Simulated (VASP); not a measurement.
# Re2C (P6_3/mmc) in VASP: further runs

Runs on Re2C. Level: PBEsol. Tasks: relaxation of shape and atoms at fixed volume, single point.

All numbers are computed with VASP 6.6.1; they aren't measurements. Logs are shortened: lines on timing, memory, paths and dates and some standing lists are left out, and cuts for length are marked.

## (1) The cell of the first run

The structure is hexagonal, space group P6_3/mmc (No. 194). Conventional cell: a = 2.863 Å, b = 2.863 Å, c = 9.918 Å, α = 90.00°, β = 90.00°, γ = 120.00°. Re (site symmetry 3m) has 3 C at 2.17 Å and 10 Re at 2.71 to 2.86 Å within 2.9 Å. Within 2.9 Å of C (site symmetry -6m2) lie 6 Re at 2.17 Å and 6 C at 2.86 Å.

## (2) Relaxation of shape and atoms at fixed volume, PBEsol (11.73 Å³/atom)

INCAR

```
ALGO     = Normal         # electronic algorithm
EDIFF    = 1E-6           # SCF threshold, eV
EDIFFG   = -0.01          # ionic threshold
ENCUT    = 600            # plane-wave cutoff, eV
GGA      = PS             # functional
IBRION   = 2              # ionic algorithm
ISIF     = 4              # what is computed and relaxed
ISMEAR   = 0              # smearing method
LASPH    = T              # aspherical terms in the spheres
LCHARG   = F              # write CHGCAR
LREAL    = F              # projectors in reciprocal space
LWAVE    = F              # write WAVECAR
NELM     = 60             # most SCF steps
NSW      = 50             # ionic steps
PREC     = Accurate       # precision mode
SIGMA    = 0.1            # smearing width, eV
```

KPOINTS

```
k-points
0
Gamma
  12 12 4
```

POSCAR

```
Re2C
1.0
    2.8628845269      0.0000000000      0.0000000000
   -1.4314422634      2.4793307284      0.0000000000
    0.0000000000      0.0000000000      9.9182225459
Re C
4 2
Direct
    0.3333333333      0.6666666667      0.6083709078
    0.6666666667      0.3333333333      0.1083709078
    0.6666666667      0.3333333333      0.3916290922
    0.3333333333      0.6666666667      0.8916290922
    0.3333333333      0.6666666667      0.2500000000
    0.6666666667      0.3333333333      0.7500000000
```

Potentials or basis: VASP PAW PBE potentials, release 64 (Re, C).

Command:

```
> cat potpaw_PBE.64/Re/POTCAR potpaw_PBE.64/C/POTCAR > POTCAR
> mpirun -np 1 vasp_std > vasp.out
```

OUTCAR:

```text
EDIFF = 1E-6
   EDIFFG = -0.01
   ENCUT = 600
   GGA = PS
   IBRION = 2
   ISIF = 4
   ISMEAR = 0
   LASPH = T
   LREAL = F
   NELM = 60
   NSW = 50
   PREC = Accurate

 ion  position               nearest neighbor table
   1  0.333  0.667  0.608-   6 2.17   6 2.17   6 2.17   3 2.71   3 2.71   3 2.71   4 2.81
   2  0.667  0.333  0.108-   5 2.17   5 2.17   5 2.17   4 2.71   4 2.71   4 2.71   3 2.81
   3  0.667  0.333  0.392-   5 2.17   5 2.17   5 2.17   1 2.71   1 2.71   1 2.71   2 2.81
   4  0.333  0.667  0.892-   6 2.17   6 2.17   6 2.17   2 2.71   2 2.71   2 2.71   1 2.81
   5  0.333  0.667  0.250-   2 2.17   3 2.17   2 2.17   3 2.17   2 2.17   3 2.17
   6  0.667  0.333  0.750-   1 2.17   4 2.17   1 2.17   4 2.17   1 2.17   4 2.17

  LATTYP: Found a hexagonal cell.
 ALAT       =     2.8628845269
 C/A-ratio  =     3.4644158550

  Lattice vectors:

 A1 = (   2.8628845269,   0.0000000000,   0.0000000000)
 A2 = (  -1.4314422634,   2.4793307284,   0.0000000000)
 A3 = (   0.0000000000,   0.0000000000,   9.9182225459)

Analysis of symmetry for initial positions (statically):
=====================================================================
 Subroutine PRICEL returns:
 Original cell was already a primitive cell.

 Routine SETGRP: Setting up the symmetry group for a
 hexagonal supercell.

 Subroutine GETGRP returns: Found 24 space group operations
 (whereof 12 operations were pure point group operations)
 out of a pool of 24 trial point group operations.

The static configuration has the point symmetry D_3d.
 The point group associated with its full space group is D_6h.

Analysis of symmetry for dynamics (positions and initial velocities):
=====================================================================
 Subroutine PRICEL returns:
 Original cell was already a primitive cell.

 Routine SETGRP: Setting up the symmetry group for a
 hexagonal supercell.

 Subroutine GETGRP returns: Found 24 space group operations
 (whereof 12 operations were pure point group operations)
 out of a pool of 24 trial point group operations.

The dynamic configuration has the point symmetry D_3d.
 The point group associated with its full space group is D_6h.

 Subroutine INISYM returns: Found 24 space group operations
 (whereof 12 operations are pure point group operations),
 and found     1 'primitive' translations

----------------------------------------------------------------------------------------

                                     Primitive cell

  volume of cell :      70.3999

  direct lattice vectors                    reciprocal lattice vectors
     2.862884527  0.000000000  0.000000000     0.349298056  0.201667327  0.000000000
    -1.431442263  2.479330728  0.000000000     0.000000000  0.403334653  0.000000000
     0.000000000  0.000000000  9.918222546     0.000000000  0.000000000  0.100824517

  length of vectors
     2.862884527  2.862884527  9.918222546     0.403334653  0.403334653  0.100824517

  position of ions in fractional coordinates (direct lattice)
     0.333333333  0.666666667  0.608370908
     0.666666667  0.333333333  0.108370908
     0.666666667  0.333333333  0.391629092
     0.333333333  0.666666667  0.891629092
     0.333333333  0.666666667  0.250000000
     0.666666667  0.333333333  0.750000000

  ion indices of the primitive-cell ions
   primitive index   ion index
                 1           1
                 2           2
                 3           3
                 4           4
                 5           5
                 6           6

----------------------------------------------------------------------------------------

 KPOINTS: k-points

Automatic generation of k-mesh.
 Grid dimensions read from file:
 generate k-points for:   12   12    4

 Generating k-lattice:

  Cartesian coordinates                     Fractional coordinates (reciprocal lattice)
     0.029108171  0.016805611  0.000000000     0.083333333  0.000000000  0.000000000
     0.000000000  0.033611221  0.000000000     0.000000000  0.083333333  0.000000000
     0.000000000  0.000000000  0.025206129     0.000000000  0.000000000  0.250000000

  Length of vectors
     0.033611221  0.033611221  0.025206129

  Shift w.r.t. Gamma in fractional coordinates (k-lattice)
     0.000000000  0.000000000  0.000000000

 Subroutine IBZKPT returns following result:
 ===========================================

 Found     57 irreducible k-points:

 Following reciprocal coordinates:
            Coordinates               Weight
  0.000000  0.000000  0.000000      1.000000
  0.083333  0.000000  0.000000      6.000000
  0.166667  0.000000  0.000000      6.000000
  0.250000  0.000000  0.000000      6.000000
  0.333333  0.000000  0.000000      6.000000
  0.416667  0.000000  0.000000      6.000000
[... 16 lines left out ...]
  0.250000  0.000000  0.250000     12.000000
  0.333333  0.000000  0.250000     12.000000
 [... further k-points ...]
   k-points           NKPTS =     57   k-points in BZ     NKDIM =     57   number of bands    NBANDS=     22
   number of dos      NEDOS =    301   number of ions     NIONS =      6
   total plane-waves  NPLWV =  46080
   dimension x,y,z NGX =    24 NGY =   24 NGZ =   80
   dimension x,y,z NGXF=    48 NGYF=   48 NGZF=  160
   ions per type =               4   2
   NGX,Y,Z   is equivalent  to a cutoff of  13.94, 13.94, 13.41 a.u.
   NGXF,Y,Z  is equivalent  to a cutoff of  27.87, 27.87, 26.82 a.u.
 SYSTEM =  unknown system
   PREC   = accura    normal or accurate (medium, high low for compatibility)
   ISTART =      0    job   : 0-new  1-cont  2-samecut
   ICHARG =      2    charge: 1-file 2-atom 10-const
   ISPIN  =      1    spin polarized calculation?
   LNONCOLLINEAR =      F non collinear calculations
   LSORBIT =      F    spin-orbit coupling
   LASPH  =      T    aspherical Exc in radial PAW
   ENCUT  =  600.0 eV  44.10 Ry    6.64 a.u.   5.72  5.72 19.81*2*pi/ulx,y,z
   NELM   =     60;   NELMIN=  2; NELMDL= -5     # of ELM steps
   EDIFF  = 0.1E-05   stopping-criterion for ELM
   LREAL  =      F    real-space projection
   EDIFFG = -.1E-01   stopping-criterion for IOM
   NSW    =     50    number of steps for IOM
   IBRION =      2    ionic relax: 0-MD 1-quasi-New 2-CG
   NFREE  =      1    steps in history (QN), initial steepest desc. (CG)
   ISIF   =      4    stress and relaxation
   ISYM   =      2    0-nonsym 1-usesym 2-fastsym
   POTIM  = 0.5000    time-step for ionic-motion
   TEBEG  =    0.0;   TEEND  =   0.0 temperature during run
   PSTRESS=    0.0 pullay stress
   NELECT =      36.0000    total number of electrons
   NUPDOWN=      -1.0000    fix difference up-down
   EMIN   =  10.00;   EMAX   =-10.00  energy-range for DOS
   EFERMI =   0.00;   METHOD = LEGACY
   ISMEAR =     0;   SIGMA  =   0.10  broadening in eV -4-tet -1-fermi 0-gaus
   EFERMI_NEDOS =   21; number of points for ismear=-14 and -15
   IALGO  =     38    algorithm
   IMIX   =      4    mixing-type and parameters
     AMIX     =   0.40;   BMIX     =  1.00
     AMIX_MAG =   1.60;   BMIX_MAG =  1.00
  volume/ion in A,a.u.               =      11.73        79.18
  Fermi-wavevector in a.u.,A,eV,Ry     =   1.309137  2.473909 23.318189  1.713839
  Thomas-Fermi vector in A             =   2.439756
   LORBIT       =      0    0 simple, 1 ext, 2 COOP (PROOUT), +10 PAW based schemes
   GGA     = PS    functional components
   LHFCALC =     F    Hartree Fock is set to
   AEXX    =    0.0000 exact exchange contribution
   IVDW    =     0    specifies the selected vdW correction
   LEPSILON=     F    determine dielectric tensor
   LRPA    =     F    only Hartree local field effects (RPA)
 conjugate gradient relaxation of ions
 non-spin polarized calculation
 Gauss-broadening in eV      SIGMA  =   0.10
  energy-cutoff  :      600.00
  volume of cell :       70.40
 maximum number of plane-waves:      2372
 NGX is ok and might be reduce to    24
   NGX = 11   NGY = 11   NGZ = 39

--------------------------------------- Ionic step        1  -------------------------------------------

 number of electron      36.0000000 magnetization

 Free energy of the ion-electron system (eV)
  ---------------------------------------------------
  ext. energy  EPLUGINS =         0.00000000
  ---------------------------------------------------
  free energy    TOTEN  =       -73.26396006 eV

  energy without entropy =      -73.25911829  energy(sigma->0) =      -73.26153917

------------------------ aborting loop because EDIFF is reached ----------------------------------------

  FORCE on cell =-STRESS in cart. coord.  units (eV):
  Direction    XX          YY          ZZ          XY          YZ          ZX
  --------------------------------------------------------------------------------------
  -------------------------------------------------------------------------------------
  Total       -4.3894566     -4.3894566     -5.1381643     -0.0000000     -0.0000000      0.0000000
  in kB      -99.8962530    -99.8962530   -116.9355128     -0.0000000     -0.0000000      0.0000000
  external PRESSURE =    -105.5760063 kB  Pullay stress =       0.0000000 kB
[... 65 lines left out ...]
  energy  without entropy=      -73.2587844392  energy(sigma->0) =      -73.26118267

--------------------------------------- Ionic step        3  -------------------------------------------

 number of electron      36.0000000 magnetization

 Free energy of the ion-electron system (eV)
  ---------------------------------------------------
  ext. energy  EPLUGINS =         0.00000000
  ---------------------------------------------------
  free energy    TOTEN  =       -73.26480357 eV

  energy without entropy =      -73.25999182  energy(sigma->0) =      -73.26239769

 E-fermi :   8.4529     XC(G=0): -13.7729

 val. band max:        8.4099144348   @ k =   0.2500   0.1667   0.0000
 cond. band min:       8.4550192076   @ k =   0.2500   0.2500   0.2500
 fundamental gap:      0.0451047728
 Fermi energy:         8.4528598222

 k-point     1 :       0.0000    0.0000    0.0000
  band No.  band energies     occupation
      1      -5.9285      2.00000
      2      -5.2821      2.00000
      3      -1.1153      2.00000
      4       0.1730      2.00000
      5       2.5689      2.00000
      6       3.0526      2.00000
[... 574 lines left out ...]
      6       1.9770      2.00000
[... 14 lines left out ...]
     21      10.1184      0.00000
     22      10.2733      0.00000

 [... further k-points ...]

------------------------ aborting loop because EDIFF is reached ----------------------------------------

  FORCE on cell =-STRESS in cart. coord.  units (eV):
  Direction    XX          YY          ZZ          XY          YZ          ZX
  --------------------------------------------------------------------------------------
  -------------------------------------------------------------------------------------
  Total       -4.6071832     -4.6071832     -4.5838767     -0.0000000     -0.0000000      0.0000000
  in kB     -104.8513254   -104.8513254   -104.3209104     -0.0000000     -0.0000000      0.0000000
  external PRESSURE =    -104.6745204 kB  Pullay stress =       0.0000000 kB
[... 21 lines left out ...]
  FREE ENERGIE OF THE ION-ELECTRON SYSTEM (eV)
  ---------------------------------------------------
  free  energy   TOTEN  =       -73.2648035684 eV

  energy  without entropy=      -73.2599918193  energy(sigma->0) =      -73.26239769

 reached required accuracy - stopping structural energy minimisation
```

Wall time 2.1 min (1 thread of Intel Xeon 6975P-C (Granite Rapids), shared host); peak memory 0.25 GiB.

Results:

```yaml
Free_energy: -73.2648 eV
Energy_gained_by_relaxing: 0.1 meV/atom
Ionic_steps: 3
Pressure_after_relaxing: -10.5 GPa
Largest_force_after_relaxing: 0.006 eV/Å
Band_gap_on_the_k_mesh: zero (bands 18 and 19 overlap by 3.15 eV)
```

Forces in eV/Å, atoms in the order of the input:
```
Re   0.000  0.000 -0.006
Re   0.000  0.000 -0.006
Re   0.000  0.000  0.006
Re   0.000  0.000  0.006
C    0.000  0.000  0.000
C    0.000  0.000  0.000
```

The path:
| step | energy change (eV) | largest force (eV/Å) | pressure (GPa) | volume (Å³) |
| --- | --- | --- | --- | --- |
| 1 | 0.0000 | 0.0601 | -10.56 | 70.40 |
| 2 | 0.0004 | 0.0619 | -10.36 | 70.40 |
| 3 | -0.0008 | 0.0057 | -10.47 | 70.40 |

Final structure:
```xyz
6
Lattice="2.8655 0.0000 0.0000 -1.4328 2.4816 0.0000 0.0000 0.0000 9.9001" Properties=species:S:1:pos:R:3 pbc="T T T"
Re    0.0000    1.6544    6.0216
Re    1.4328    0.8272    1.0716
Re    1.4328    0.8272    3.8785
Re    0.0000    1.6544    8.8285
C     0.0000    1.6544    2.4750
C     1.4328    0.8272    7.4251
```

Levels at points of the mesh, in eV from the Fermi level:
| k point | band 15 | band 16 | band 17 | band 18 | band 19 | band 20 | band 21 | band 22 |
| --- | --- | --- | --- | --- | --- | --- | --- | --- |
| (0.00, 0.00, 0.00) | -1.96 | -1.85 | -1.85 | -1.80 | 0.37 | 0.38 | 0.38 | 0.52 |
| (0.50, 0.00, 0.00) | -1.40 | -0.99 | -0.17 | 1.78 | 1.97 | 2.67 | 2.95 | 3.21 |
| (0.00, 0.00, 0.50) | -2.07 | -2.07 | -1.08 | -1.08 | -1.08 | -1.08 | 0.99 | 0.99 |
| (0.50, 0.00, 0.50) | -0.67 | -0.67 | -0.15 | -0.15 | 2.53 | 2.53 | 3.06 | 3.07 |

Caveat: the PAW data sets were made with another functional, which shifts forces and pressure a little; spin-orbit coupling is left out, which moves the levels of the heavy elements.

## (3) Relaxation of shape and atoms at fixed volume, PBEsol (12.08 Å³/atom)

This run uses another cell than the first one, of 12.08 Å³/atom.

INCAR

```
SYSTEM = Re2C
  PREC = Accurate
  ENCUT = 600
  EDIFF = 1E-7
  ISMEAR = 0
  SIGMA = 0.1
  LREAL = .FALSE.
  LASPH = .TRUE.
  NELM = 60
  ALGO = Normal
  ISIF = 4
  LWAVE = .FALSE.
  LCHARG = .FALSE.
  GGA = PS
  IBRION = 2
  NSW = 50
  EDIFFG = -0.01
```

KPOINTS

```
regular mesh
0
G
  12 12 4
  0 0 0
```

POSCAR

```
Re2C
1.0
    2.8931047505      0.0000000000      0.0000000000
   -1.4465523752      2.5055022098      0.0000000000
    0.0000000000      0.0000000000      9.9949778306
Re C
4 2
Direct
    0.3333333333      0.6666666667      0.6085117089
    0.6666666667      0.3333333333      0.1085117089
    0.6666666667      0.3333333333      0.3914882911
    0.3333333333      0.6666666667      0.8914882911
    0.3333333333      0.6666666667      0.2500000000
    0.6666666667      0.3333333333      0.7500000000
```

Potentials or basis: VASP PAW PBE potentials, release 64 (Re, C).

Command:

```
> cat potpaw_PBE.64/Re/POTCAR potpaw_PBE.64/C/POTCAR > POTCAR
> mpirun -np 1 vasp_std > vasp.out
```

It took 3 min on 1 thread of Intel Xeon 6975P-C (Granite Rapids), shared host; peak memory 0.27 GiB.

It converged, with:

| Property | Result |
| --- | --- |
| Free energy | -73.0637 eV |
| Energy gained by relaxing | 0.1 meV/atom |
| Ionic steps | 6 |
| Pressure after relaxing | -20.8 GPa |
| Band gap on the k mesh | zero (bands 18 and 19 overlap by 3.00 eV) |

Step by step:
| step | energy change (eV) | largest force (eV/Å) | pressure (GPa) | volume (Å³) |
| --- | --- | --- | --- | --- |
| 1 | 0.0000 | 0.0392 | -20.93 | 72.45 |
| 2 | 0.0002 | 0.0217 | -20.72 | 72.45 |
| 3 | -0.0008 | 0.0114 | -20.83 | 72.45 |
| 4 | -0.0008 | 0.0126 | -20.84 | 72.45 |
| 5 | -0.0008 | 0.0147 | -20.86 | 72.45 |
| 6 | -0.0008 | 0.0004 | -20.84 | 72.45 |

Final structure:
```
CELL_PARAMETERS angstrom
2.89574 0.00000 0.00000
-1.44787 2.50778 0.00000
0.00000 0.00000 9.97679
ATOMIC_POSITIONS crystal
Re 0.33333 0.66667 0.60840
Re 0.66667 0.33333 0.10840
Re 0.66667 0.33333 0.39160
Re 0.33333 0.66667 0.89160
C 0.33333 0.66667 0.25000
C 0.66667 0.33333 0.75000
```

Levels at points of the mesh, in eV from the Fermi level:
```tsv
k point	band 15	band 16	band 17	band 18	band 19	band 20	band 21	band 22
(0.00, 0.00, 0.00)	-1.90	-1.77	-1.77	-1.75	0.35	0.35	0.44	0.49
(0.50, 0.00, 0.00)	-1.34	-0.97	-0.16	1.69	1.89	2.53	2.79	3.06
(0.00, 0.00, 0.50)	-1.99	-1.99	-1.04	-1.04	-1.04	-1.04	1.04	1.04
(0.50, 0.00, 0.50)	-0.65	-0.65	-0.14	-0.14	2.40	2.40	2.90	2.90
```

Caveat: the PAW data sets were made with another functional, which shifts forces and pressure a little; spin-orbit coupling is left out, which moves the levels of the heavy elements.

[end of part 1 of 2]

The gap in the log of VASP goes by the Fermi energy; the results here count the filled bands.